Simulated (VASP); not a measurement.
RbCaH3: single point with r2SCAN

RbCaH3:

```
CELL_PARAMETERS angstrom
4.51648 0.00000 0.00000
0.00000 4.51648 0.00000
0.00000 0.00000 4.51648
ATOMIC_POSITIONS crystal
Rb 0.00000 0.00000 0.00000
Ca 0.50000 0.50000 0.50000
H 0.00000 0.50000 0.50000
H 0.50000 0.00000 0.50000
H 0.50000 0.50000 0.00000
```

| Property | Result |
| --- | --- |
| Program | VASP 6.6.1 |
| Task | single point |
| Functional | r2SCAN |
| Potentials or basis | VASP PAW PBE potentials, release 64 (Rb_sv, Ca_sv, H) |
| Cutoff | 520 eV |
| k mesh | 4 × 4 × 4 |
| Occupations | gaussian, width 0.01 eV |
| Spin | no spin polarisation |

* Pressure: 0.0 GPa
* Band gap on the k mesh: 3.77 eV

Levels at points of the mesh, in eV from the valence-band top:
```
           k point  band 7  band 8  band 9  band 10  band 11  band 12  band 13  band 14  band 15  band 16
(0.00, 0.00, 0.00)   -9.61   -9.61   -2.71    -0.38    -0.38     6.91     6.91     6.91     8.19     8.19
(0.50, 0.00, 0.00)   -9.60   -9.60   -1.47    -0.64    -0.15     6.36     6.36     6.49     6.96     7.18
(0.50, 0.50, 0.00)   -9.76   -9.58   -1.13     0.00     0.00     3.77     5.72     5.72     6.56     7.14
(0.50, 0.50, 0.50)   -9.73   -9.73   -0.20    -0.20    -0.20     5.05     5.05     5.05     6.66     7.19
```

It took 75 s on 1 thread of Intel(R) Xeon(R) Platinum 8259CL CPU @ 2.50GHz (Skylake/Cascade Lake), on a shared host, peak memory 0.22 GiB.

Caveat: the PAW data sets were made with another functional, which shifts forces and pressure a little. r2SCAN opens gaps a little over a GGA but as a rule still falls short of measured ones.
